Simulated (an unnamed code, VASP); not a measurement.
# BAs in two plane-wave programs, part 2 of 2

Wanted: the spread between two codes on one cell, functional and k mesh. The cell is taken from a series of VASP runs on this material, whose earlier steps may have relaxed, scaled or displaced it; both programs get it as it stands.

VASP 6.6.1 and the unnamed code.

So far: Set-up; the unnamed code: zone-centre phonons, PBEsol.

**3. VASP: zone-centre phonons, PBEsol**

Level of this step: PBEsol; plane waves and PAW (As, B) (VASP).

The same cell, functional and mesh now go to VASP, with its own data sets and cutoff.

Lines of VASP's logs that name or quote its potential files are left out.

The input, INCAR:

```
SYSTEM = BAs
PREC = Accurate
ENCUT = 450
EDIFF = 1E-08
NELM = 100
ISMEAR = 0
SIGMA = 0.03
LREAL = .FALSE.
ALGO = Normal
GGA = PS
NBANDS = 10
LORBIT = 11
LWAVE = .FALSE.
LCHARG = .FALSE.
KPAR = 2
IBRION = 8
LEPSILON = .TRUE.
ISIF = 2
```

The input, POSCAR:

```
BAs
1.0
    0.0000000000      2.3890517295      2.3890517295
    2.3890517295      0.0000000000      2.3890517295
    2.3890517295      2.3890517295      0.0000000000
As B
1 1
Direct
    0.7500000000      0.7500000000      0.7500000000
    0.0000000000      0.0000000000      0.0000000000
```

The input, KPOINTS:

```
Automatic mesh
0
Gamma
8 8 8
0 0 0
```

The projector-augmented-wave data sets are As and B (PBE family, release 64).

Run with:

```console
$ mpirun -np 2 vasp_std
```

Numbers of over 12 decimals in the logs are rounded to 6 here.

The program printed:

```text
[banner, memory and clock lines left out]
running    2 mpi-ranks, on    1 nodes
 distrk:  each k-point on    1 cores,    2 groups
 distr:  one band on    1 cores,    1 groups

 POSCAR found type information on POSCAR AsB
 POSCAR found :  2 types and       2 ions
|                                                                             |
|               ----> ADVICE to this user running VASP <----                  |
|                                                                             |
|     You enforced a specific xc type in the INCAR file but a different       |
|     [... a line on the potential file left out ...]
|     I HOPE YOU KNOW WHAT YOU ARE DOING!                                     |
|                                                                             |

 LDA part: xc-table for (Slater+PW92), standard interpolation
 POSCAR, INCAR and KPOINTS ok, starting setup
 FFT: planning ... GRIDC
 FFT: planning ... GRID_SOFT
 FFT: planning ... GRID
 WAVECAR not read
 entering main loop
       N       E                     dE             d eps       ncg     rms          rms(c)
DAV:   1     0.781282387904E+01    0.78128E+01   -0.35806E+03   580   0.633E+02
DAV:   2    -0.122749815837E+02   -0.20088E+02   -0.19501E+02   812   0.977E+01
DAV:   3    -0.128066433928E+02   -0.53166E+00   -0.53099E+00   670   0.151E+01
DAV:   4    -0.128079480721E+02   -0.13047E-02   -0.13046E-02   714   0.893E-01
DAV:   5    -0.128079500953E+02   -0.20233E-05   -0.20232E-05   710   0.328E-02    0.483E+00
DAV:   6    -0.122752993130E+02    0.53265E+00   -0.13988E+00   622   0.509E+00    0.239E+00
DAV:   7    -0.122070090579E+02    0.68290E-01   -0.18393E-01   688   0.222E+00    0.924E-01
DAV:   8    -0.121978100443E+02    0.91990E-02   -0.19247E-02   628   0.794E-01    0.924E-02
DAV:   9    -0.121979390939E+02   -0.12905E-03   -0.62733E-04   664   0.163E-01    0.513E-02
DAV:  10    -0.121979979008E+02   -0.58807E-04   -0.96161E-05   636   0.605E-02    0.110E-02
DAV:  11    -0.121980003994E+02   -0.24986E-05   -0.18844E-06   712   0.108E-02    0.983E-03
DAV:  12    -0.121980002111E+02    0.18828E-06   -0.11414E-06   644   0.557E-03    0.272E-03
DAV:  13    -0.121980002503E+02   -0.39151E-07   -0.35770E-08   690   0.141E-03    0.122E-03
DAV:  14    -0.121980003085E+02   -0.58248E-07   -0.76337E-09   408   0.483E-04    0.961E-05
DAV:  15    -0.121980003089E+02   -0.37909E-09   -0.33792E-10   364   0.159E-04
   1 F= -.12198000E+02 E0= -.12198000E+02  d E =-.358213E-16
 Linear response reoptimize wavefunctions to high precision
DAV:   1    -0.121980003056E+02    0.32707E-08   -0.26657E-11   386   0.363E-05
DAV:   2    -0.121980003056E+02    0.91518E-11   -0.24242E-13   352   0.742E-06
 Linear response G [H, r] |phi>, progress :
  Direction:   1
       N       E                     dE             d eps       ncg     rms
RMM:   1    -0.497504011645E+02   -0.49750E+02   -0.73541E+01  1451   0.460E+01
RMM:   2    -0.372887897063E+02    0.12462E+02   -0.28150E+00   966   0.109E+01
RMM:   3    -0.372999411362E+02   -0.11151E-01   -0.26499E-03  1003   0.859E-01
RMM:   4    -0.373016708896E+02   -0.17298E-02    0.17080E-03  1028   0.929E-02
RMM:   5    -0.373018466505E+02   -0.17576E-03    0.18466E-04  1014   0.107E-02
RMM:   6    -0.373018638035E+02   -0.17153E-04    0.16900E-05  1018   0.171E-03
RMM:   7    -0.373018655585E+02   -0.17550E-05   -0.95993E-07   914   0.502E-04
RMM:   8    -0.373018657746E+02   -0.21613E-06   -0.28890E-06   824   0.362E-04
RMM:   9    -0.373018657702E+02    0.44648E-08   -0.40654E-06   746   0.348E-04
RMM:  10    -0.373018657466E+02    0.23535E-07   -0.10356E-05   683   0.348E-04
RMM:  11    -0.373018656204E+02    0.12625E-06   -0.40582E-05   601   0.349E-04
 Linear response G [H, r] |phi>, progress :
  Direction:   2
       N       E                     dE             d eps       ncg     rms
RMM:   1    -0.484218564729E+02   -0.48422E+02   -0.95938E+01  1441   0.438E+01
RMM:   2    -0.384255144076E+02    0.99963E+01   -0.18112E+00   954   0.939E+00
RMM:   3    -0.384478726940E+02   -0.22358E-01    0.66428E-03  1005   0.692E-01
RMM:   4    -0.384497223690E+02   -0.18497E-02    0.17428E-03  1019   0.749E-02
RMM:   5    -0.384498953955E+02   -0.17303E-03    0.18580E-04  1032   0.880E-03
RMM:   6    -0.384499123287E+02   -0.16933E-04    0.19281E-05  1018   0.145E-03
RMM:   7    -0.384499140597E+02   -0.17310E-05    0.19991E-06   912   0.448E-04
RMM:   8    -0.384499142797E+02   -0.22006E-06   -0.47925E-09   831   0.330E-04
RMM:   9    -0.384499142798E+02   -0.87006E-10    0.11271E-06   774   0.317E-04
RMM:  10    -0.384499142803E+02   -0.50721E-09    0.90637E-06   691   0.317E-04
RMM:  11    -0.384499142834E+02   -0.30801E-08    0.35062E-05   613   0.317E-04
 Linear response G [H, r] |phi>, progress :
  Direction:   3
       N       E                     dE             d eps       ncg     rms
RMM:   1    -0.246306746637E+02   -0.24631E+02    0.12729E+02  1362   0.427E+01
RMM:   2    -0.222948318366E+02    0.23358E+01   -0.24829E+00   946   0.975E+00
RMM:   3    -0.222846446167E+02    0.10187E-01   -0.34029E-02   988   0.896E-01
RMM:   4    -0.222842032868E+02    0.44133E-03   -0.35527E-04  1020   0.990E-02
RMM:   5    -0.222841963947E+02    0.68921E-05   -0.10869E-05  1015   0.123E-02
RMM:   6    -0.222841960477E+02    0.34698E-06   -0.72019E-07   986   0.177E-03
[...]
RMM:   5    -0.360178580012E+00   -0.36437E-09   -0.68044E-09   855   0.176E-04
 change of polarisation eV/A/(eV/A) component  3 :     0.215    -0.253     0.720
 dielectric tensor                  component  3 :     1.429    -1.677     5.780
 Linear response to external field, progress :
  Direction:   1
       N       E                     dE             d eps       ncg     rms          rms(c)
RMM:   1    -0.714904698405E+00   -0.71490E+00   -0.33288E+00  4232   0.301E+00
RMM:   2    -0.732189913097E+00   -0.17285E-01   -0.75138E-03  3115   0.403E-01    0.128E+00
RMM:   3    -0.717333009666E+00    0.14857E-01   -0.65013E-03  3180   0.470E-01    0.735E-01
RMM:   4    -0.742458420180E+00   -0.25125E-01   -0.88058E-03  3135   0.569E-01    0.755E-02
RMM:   5    -0.746454925510E+00   -0.39965E-02   -0.15144E-04  3224   0.793E-02    0.107E-02
RMM:   6    -0.746644410171E+00   -0.18948E-03   -0.15382E-06  3296   0.919E-03    0.534E-03
RMM:   7    -0.746786524917E+00   -0.14211E-03   -0.64141E-07  3242   0.641E-03    0.374E-04
RMM:   8    -0.746793622823E+00   -0.70979E-05   -0.13970E-08  3409   0.409E-04    0.129E-04
RMM:   9    -0.746791390476E+00    0.22323E-05   -0.90434E-09  2963   0.188E-04    0.307E-05
RMM:  10    -0.746791704946E+00   -0.31447E-06   -0.85947E-09  2374   0.520E-05    0.306E-06
 change of polarisation eV/A/(eV/A) component  1 :     1.400     0.448     0.240
 dielectric tensor                  component  1 :    10.292     2.972     1.595
 Linear response to external field, progress :
  Direction:   2
       N       E                     dE             d eps       ncg     rms          rms(c)
RMM:   1    -0.714862024658E+00   -0.71486E+00   -0.33284E+00  4230   0.301E+00
RMM:   2    -0.732187413601E+00   -0.17325E-01   -0.76936E-03  3118   0.403E-01    0.128E+00
RMM:   3    -0.717332859319E+00    0.14855E-01   -0.65009E-03  3185   0.471E-01    0.735E-01
RMM:   4    -0.742457636159E+00   -0.25125E-01   -0.88000E-03  3138   0.569E-01    0.755E-02
RMM:   5    -0.746455197986E+00   -0.39976E-02   -0.15225E-04  3224   0.793E-02    0.107E-02
RMM:   6    -0.746644619725E+00   -0.18942E-03   -0.16962E-06  3301   0.920E-03    0.534E-03
RMM:   7    -0.746786719368E+00   -0.14210E-03   -0.65822E-07  3239   0.641E-03    0.374E-04
RMM:   8    -0.746793797946E+00   -0.70786E-05    0.48852E-09  3431   0.409E-04    0.129E-04
RMM:   9    -0.746791567297E+00    0.22306E-05    0.16187E-08  2962   0.187E-04    0.308E-05
RMM:  10    -0.746791903149E+00   -0.33585E-06    0.10333E-08  2359   0.507E-05    0.330E-06
 change of polarisation eV/A/(eV/A) component  2 :     0.435     1.400     0.212
 dielectric tensor                  component  2 :     2.883    10.292     1.404
 Linear response to external field, progress :
  Direction:   3
       N       E                     dE             d eps       ncg     rms          rms(c)
RMM:   1    -0.714914269684E+00   -0.71491E+00   -0.33289E+00  4232   0.301E+00
RMM:   2    -0.732188240886E+00   -0.17274E-01   -0.75817E-03  3115   0.403E-01    0.128E+00
RMM:   3    -0.717332309968E+00    0.14856E-01   -0.65144E-03  3181   0.471E-01    0.735E-01
RMM:   4    -0.742456934640E+00   -0.25125E-01   -0.88148E-03  3135   0.569E-01    0.755E-02
RMM:   5    -0.746455384196E+00   -0.39984E-02   -0.15137E-04  3224   0.793E-02    0.107E-02
RMM:   6    -0.746644568272E+00   -0.18918E-03   -0.15270E-06  3301   0.919E-03    0.534E-03
RMM:   7    -0.746786726361E+00   -0.14216E-03   -0.63613E-07  3236   0.641E-03    0.374E-04
RMM:   8    -0.746793773976E+00   -0.70476E-05   -0.14042E-08  3416   0.408E-04    0.129E-04
RMM:   9    -0.746791560022E+00    0.22140E-05   -0.94504E-09  2951   0.188E-04    0.308E-05
RMM:  10    -0.746791873624E+00   -0.31360E-06   -0.25512E-08  2376   0.515E-05    0.323E-06
 change of polarisation eV/A/(eV/A) component  3 :     0.336     0.352     1.400
 dielectric tensor                  component  3 :     2.231     2.336    10.292
 Linear response DOF=           2
 Linear response progress:
  Degree of freedom:   1/  2
       N       E                     dE             d eps       ncg     rms          rms(c)
RMM:   1    -0.391373548523E-01   -0.39137E-01    0.29997E-02  4484   0.113E+00
RMM:   2    -0.369287833054E-01    0.22086E-02   -0.17925E-03  3042   0.208E-01    0.949E-02
RMM:   3    -0.367238138289E-01    0.20497E-03   -0.18783E-04  3214   0.273E-02    0.557E-02
RMM:   4    -0.367218242131E-01    0.19896E-05   -0.16596E-04  3156   0.323E-02    0.328E-03
RMM:   5    -0.367024891529E-01    0.19335E-04   -0.86251E-06  3297   0.284E-03    0.793E-04
RMM:   6    -0.366980142479E-01    0.44749E-05    0.99230E-07  3272   0.672E-04    0.180E-04
RMM:   7    -0.366969831134E-01    0.10311E-05    0.53621E-07  3361   0.162E-04    0.410E-05
RMM:   8    -0.366969762505E-01    0.68629E-08    0.13394E-07  3411   0.353E-05    0.197E-05
RMM:   9    -0.366970733931E-01   -0.97143E-07    0.28350E-08  3408   0.254E-05    0.110E-06
RMM:  10    -0.366970692797E-01    0.41134E-08    0.45284E-08  2888   0.136E-05    0.737E-07
 first order change of Fermi-energy  -0.12488E-03
 force on displaced ion       1 direction 1 : -16.666  -0.000  -0.000
 Born effective charge ion    1 direction 1 :   0.450   0.000   0.000
 Linear response progress:
  Degree of freedom:   2/  2
       N       E                     dE             d eps       ncg     rms          rms(c)
RMM:   1    -0.428350012255E-01   -0.42835E-01    0.17598E-03  4418   0.106E+00
RMM:   2    -0.400085727851E-01    0.28264E-02   -0.78579E-04  2997   0.210E-01    0.941E-02
RMM:   3    -0.400753313654E-01   -0.66759E-04    0.18283E-05  3142   0.612E-02    0.499E-02
RMM:   4    -0.403301467799E-01   -0.25482E-03   -0.21600E-05  3072   0.569E-02    0.757E-03
RMM:   5    -0.403132106864E-01    0.16936E-04    0.76182E-06  3212   0.702E-03    0.646E-04
RMM:   6    -0.403116864492E-01    0.15242E-05    0.40828E-07  3257   0.579E-04    0.276E-04
RMM:   7    -0.403111186457E-01    0.56780E-06    0.16944E-07  3277   0.283E-04    0.466E-05
RMM:   8    -0.403112651660E-01   -0.14652E-06   -0.21779E-08  3327   0.572E-05    0.122E-05
RMM:   9    -0.403112221710E-01    0.42995E-07    0.29293E-09  3418   0.233E-05    0.283E-06
RMM:  10    -0.403112229707E-01   -0.79966E-09    0.39837E-08  3090   0.133E-05    0.369E-07
 first order change of Fermi-energy   0.21206E-03
 force on displaced ion       2 direction 1 : -16.672  -0.000  -0.000
 Born effective charge ion    2 direction 1 :  -0.555   0.000   0.000
 Born effective charges drift removed
 Linear response finished
```

OUTCAR, selected parts (step 3):

```text
ion  position               nearest neighbor table
   1  0.750  0.750  0.750-   2 2.07   2 2.07   2 2.07   2 2.07
   2  0.000  0.000  0.000-   1 2.07   1 2.07   1 2.07   1 2.07

  LATTYP: Found a face centered cubic cell.
 ALAT       =     4.7781034590

 Subroutine GETGRP returns: Found 24 space group operations
 (whereof 24 operations were pure point group operations)

The static configuration has the point symmetry T_d .

 Found     29 irreducible k-points:

   k-points           NKPTS =     29   k-points in BZ     NKDIM =     29   number of bands    NBANDS=     10

   dimension x,y,z NGX =    24 NGY =   24 NGZ =   24
   dimension x,y,z NGXF=    48 NGYF=   48 NGZF=   48

   ENCUT  =  450.0 eV  33.07 Ry    5.75 a.u.   5.84  5.84  5.84*2*pi/ulx,y,z

   NELECT =       8.0000    total number of electrons

 k-points in reciprocal lattice and weights: Automatic mesh
   0.00000000  0.00000000  0.00000000       0.002
   0.12500000  0.00000000  0.00000000       0.016
   0.25000000  0.00000000  0.00000000       0.016
   0.37500000  0.00000000  0.00000000       0.016
   0.50000000  0.00000000  0.00000000       0.008
   0.12500000  0.12500000  0.00000000       0.012
   0.25000000  0.12500000  0.00000000       0.047
   0.37500000  0.12500000  0.00000000       0.047
   0.50000000  0.12500000  0.00000000       0.047
[...]
-0.37500000  0.50000000  0.12500000       0.023
  -0.25000000  0.50000000  0.25000000       0.012

 average (electrostatic) potential at core
       1 -48.5871       2 -26.9214

  Total        0.0010654      0.0010654      0.0010654     -0.0000000      0.0000000     -0.0000000
  in kB        0.0625911      0.0625911      0.0625911     -0.0000000      0.0000000     -0.0000000
  external PRESSURE =       0.0625911 kB  Pullay stress =       0.0000000 kB

  energy-cutoff  :      450.00
  volume of cell :       27.27
      direct lattice vectors                 reciprocal lattice vectors
     0.000000000  2.389051730  2.389051730    -0.209288059  0.209288059  0.209288059
     2.389051730  0.000000000  2.389051730     0.209288059 -0.209288059  0.209288059
     2.389051730  2.389051730  0.000000000     0.209288059  0.209288059 -0.209288059

 POSITION                                       TOTAL-FORCE (eV/Angst)
 -----------------------------------------------------------------------------------
      3.58358      3.58358      3.58358         0.000000      0.000000      0.000000
      0.00000      0.00000      0.00000        -0.000000     -0.000000     -0.000000
 -----------------------------------------------------------------------------------
    total drift:                               -0.000000     -0.000000     -0.000000

 MACROSCOPIC STATIC DIELECTRIC TENSOR (including local field effects in DFT)
 ------------------------------------------------------
          10.292466     0.000000    -0.000000
           0.000000    10.292466     0.000000
          -0.000000     0.000000    10.292466
 ------------------------------------------------------

 PIEZOELECTRIC TENSOR (including local field effects)  for field in x, y, z        (C/m^2)
          XX          YY          ZZ          XY          YZ          ZX
  --------------------------------------------------------------------------------
  x     0.00000     0.00000    -0.00000     0.00000    -0.08233     0.00000
  y     0.00000     0.00000    -0.00000     0.00000     0.00000    -0.08233
  z    -0.00000     0.00000     0.00000    -0.08233     0.00000     0.00000

 BORN EFFECTIVE CHARGES (including local field effects) (in |e|, cummulative output)
 ---------------------------------------------------------------------------------
 ion    1
    1     0.49929     0.00000     0.00000
    2     0.00000     0.49929     0.00000
    3    -0.00000    -0.00000     0.49929
 ion    2
    1    -0.49929    -0.00000    -0.00000
    2    -0.00000    -0.49929    -0.00000
    3     0.00000     0.00000    -0.49929

 Eigenvectors and eigenvalues of the dynamical matrix
 ----------------------------------------------------

   1 f  =   20.767060 THz   130.483289 2PiTHz  692.714570 cm-1    85.885622 meV
             X         Y         Z           dx          dy          dz
      3.583578  3.583578  3.583578     0.000000    0.355047    0.000000
      0.000000  0.000000  0.000000     0.000000   -0.934849    0.000000

   2 f  =   20.767060 THz   130.483289 2PiTHz  692.714570 cm-1    85.885622 meV
             X         Y         Z           dx          dy          dz
      3.583578  3.583578  3.583578    -0.355047    0.000000    0.000000
      0.000000  0.000000  0.000000     0.934849    0.000000    0.000000

   3 f  =   20.767060 THz   130.483289 2PiTHz  692.714570 cm-1    85.885622 meV
             X         Y         Z           dx          dy          dz
      3.583578  3.583578  3.583578     0.000000    0.000000   -0.355047
      0.000000  0.000000  0.000000     0.000000    0.000000    0.934849

   4 f/i=    0.001337 THz     0.008402 2PiTHz    0.044602 cm-1     0.005530 meV
             X         Y         Z           dx          dy          dz
      3.583578  3.583578  3.583578     0.000000   -0.934849    0.000000
      0.000000  0.000000  0.000000     0.000000   -0.355047    0.000000

   5 f/i=    0.001337 THz     0.008402 2PiTHz    0.044602 cm-1     0.005530 meV
             X         Y         Z           dx          dy          dz
      3.583578  3.583578  3.583578     0.934849    0.000000    0.000000
      0.000000  0.000000  0.000000     0.355047    0.000000    0.000000

   6 f/i=    0.001337 THz     0.008402 2PiTHz    0.044602 cm-1     0.005530 meV
             X         Y         Z           dx          dy          dz
      3.583578  3.583578  3.583578     0.000000    0.000000    0.934849
      0.000000  0.000000  0.000000     0.000000    0.000000    0.355047

 MACROSCOPIC STATIC DIELECTRIC TENSOR IONIC CONTRIBUTION
 ------------------------------------------------------
           0.099233    -0.000000    -0.000000
          -0.000000     0.099233     0.000000
          -0.000000     0.000000     0.099233
 ------------------------------------------------------

 ELASTIC MODULI CONTR FROM IONIC RELAXATION (kBar)
 Direction    XX          YY          ZZ          XY          YZ          ZX
 --------------------------------------------------------------------------------
 XX          -0.0000      0.0000      0.0000      0.0000     -0.0000      0.0000
 YY           0.0000     -0.0000     -0.0000      0.0000      0.0000      0.0000
 ZZ           0.0000     -0.0000     -0.0000     -0.0000      0.0000      0.0000
 XY           0.0000      0.0000     -0.0000   -190.5497      0.0000     -0.0000
 YZ          -0.0000      0.0000      0.0000      0.0000   -190.5497      0.0000
 ZX           0.0000      0.0000      0.0000     -0.0000      0.0000   -190.5497
 --------------------------------------------------------------------------------

 PIEZOELECTRIC TENSOR IONIC CONTR  for field in x, y, z        (C/m^2)
          XX          YY          ZZ          XY          YZ          ZX
  --------------------------------------------------------------------------------
  x     0.00000    -0.00000    -0.00000    -0.00000     0.12939    -0.00000
  y    -0.00000    -0.00000    -0.00000     0.00000    -0.00000     0.12939
  z    -0.00000    -0.00000     0.00000     0.12939    -0.00000     0.00000
```

**4. Differences**

Known differences besides the potentials themselves: the data sets hold 18 valence electrons in the unnamed code (default PAW (the set named soft_2) files) and 8 in VASP; the cutoff is 420 eV in the unnamed code and 450 eV in VASP; the unnamed code makes its cores anew for this functional, VASP keeps those of its PBE data sets; VASP leaves aspherical gradient terms in its spheres out (LASPH is not set), the unnamed code keeps them. Total energies have different zeros and are not compared.

Both answers:

```tsv
quantity	unnamed code	VASP	difference
ε∞ xx	9.90	10.29	-3.86 %
ε∞ yy	9.90	10.29	-3.86 %
ε∞ zz	9.90	10.29	-3.86 %
Born charge of As1 (mean of the diagonal) (e)	0.47	0.50	-0.03
Born charge of B2 (mean of the diagonal) (e)	-0.47	-0.50	+0.03
optical mode 1 to 3 (cm⁻¹)	686.3	692.7	-0.92 %
```

Modes are paired by rising frequency and degeneracy, not by their patterns, so a pair may still set unlike modes beside each other.

**5. Summary of results**

| Quantity | Value |
| --- | --- |
| r.m.s. difference of the optical zone-centre modes, each program's sorted by frequency (zone-centre phonons, PBEsol) | 6.4 cm⁻¹ |
| difference in ε∞ xx (zone-centre phonons, PBEsol) | -3.9 % |

The r.m.s. difference of the optical zone-centre modes, each program's sorted by frequency is 6.4 cm⁻¹ (zone-centre phonons, PBEsol). Among the rows given in per cent, the largest difference of the zone-centre phonons, PBEsol pair is in ε∞ xx, -3.9 %; the dielectric tensor converges slowly with the mesh, which the unnamed code refines and VASP takes as typed. Such differences can come from data sets, numerical settings and the points named under the comparisons, not from the functional's error against experiment.

[Lines on the potential files, build, host, timing and source positions are cut from VASP's logs without a mark.]

[Logs are printed without paths, hosts, clocks, repeated set-up lines and the standing remarks that a program may print on its own settings, such as how far it seeks lower states.]

[Hosts, paths, dates, database ids (printed as entryN), source tags and the programs' standing remarks are cut or masked in the printed files.]
